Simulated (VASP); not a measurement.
A run of VASP 6.6.1 is set up as follows.

Contents of INCAR:

```
PREC     = Accurate       # precision mode
ENCUT    = 500            # plane-wave cutoff, eV
EDIFF    = 1E-6           # SCF threshold, eV
ISMEAR   = 0              # smearing method
SIGMA    = 0.02           # smearing width, eV
LREAL    = False          # projectors in reciprocal space
LASPH    = True           # aspherical terms in the spheres
NELM     = 100            # most SCF steps
ALGO     = Fast           # electronic algorithm
ISIF     = 2              # what is computed and relaxed
LWAVE    = False          # write WAVECAR
LCHARG   = False          # write CHGCAR
GGA      = PE             # functional
```

KPOINTS

```
regular mesh
0
Gamma
  4 4 3
```

Contents of POSCAR:

```
ZrTiN2
1.0
    3.1587430000      0.0000000000      0.0000000000
    0.0000000000      3.1587430000      0.0000000000
    0.0000000000      0.0000000000      4.4596630000
Zr Ti N
1 1 2
Direct
    0.0000000000      0.0000000000      0.0000000000
    0.5000000000      0.5000000000      0.5000000000
    0.5000000000      0.5000000000      0.0000000000
    0.0000000000      0.0000000000      0.5000000000
```

Potentials or basis: VASP PAW PBE potentials, release 64 (Zr_sv_GW, Ti_sv_GW, N_GW).

Command:

```bash
$ cat potpaw_PBE.64/Zr_sv_GW/POTCAR potpaw_PBE.64/Ti_sv_GW/POTCAR potpaw_PBE.64/N_GW/POTCAR > POTCAR
$ mpirun -np 1 vasp_std > vasp.out
```

(1) Estimate the pressure.

(2) What does it give for the band gap on the k mesh?

Answers

(1) -3.1 GPa.

(2) none (metal or under the smearing width).

Caveat: the k mesh is coarse (spacing up to 0.50 Å⁻¹), so the values aren't converged; the cutoff is under 1.25 times the usual one of these potentials, so pressure, stress and relaxed cells hold a basis-set (Pulay) error.

Run time: the PBE single point behind this (4 atoms in its input) took 99 s on one MPI rank of AMD EPYC 7R43 (Zen 3). The host was shared with other jobs.
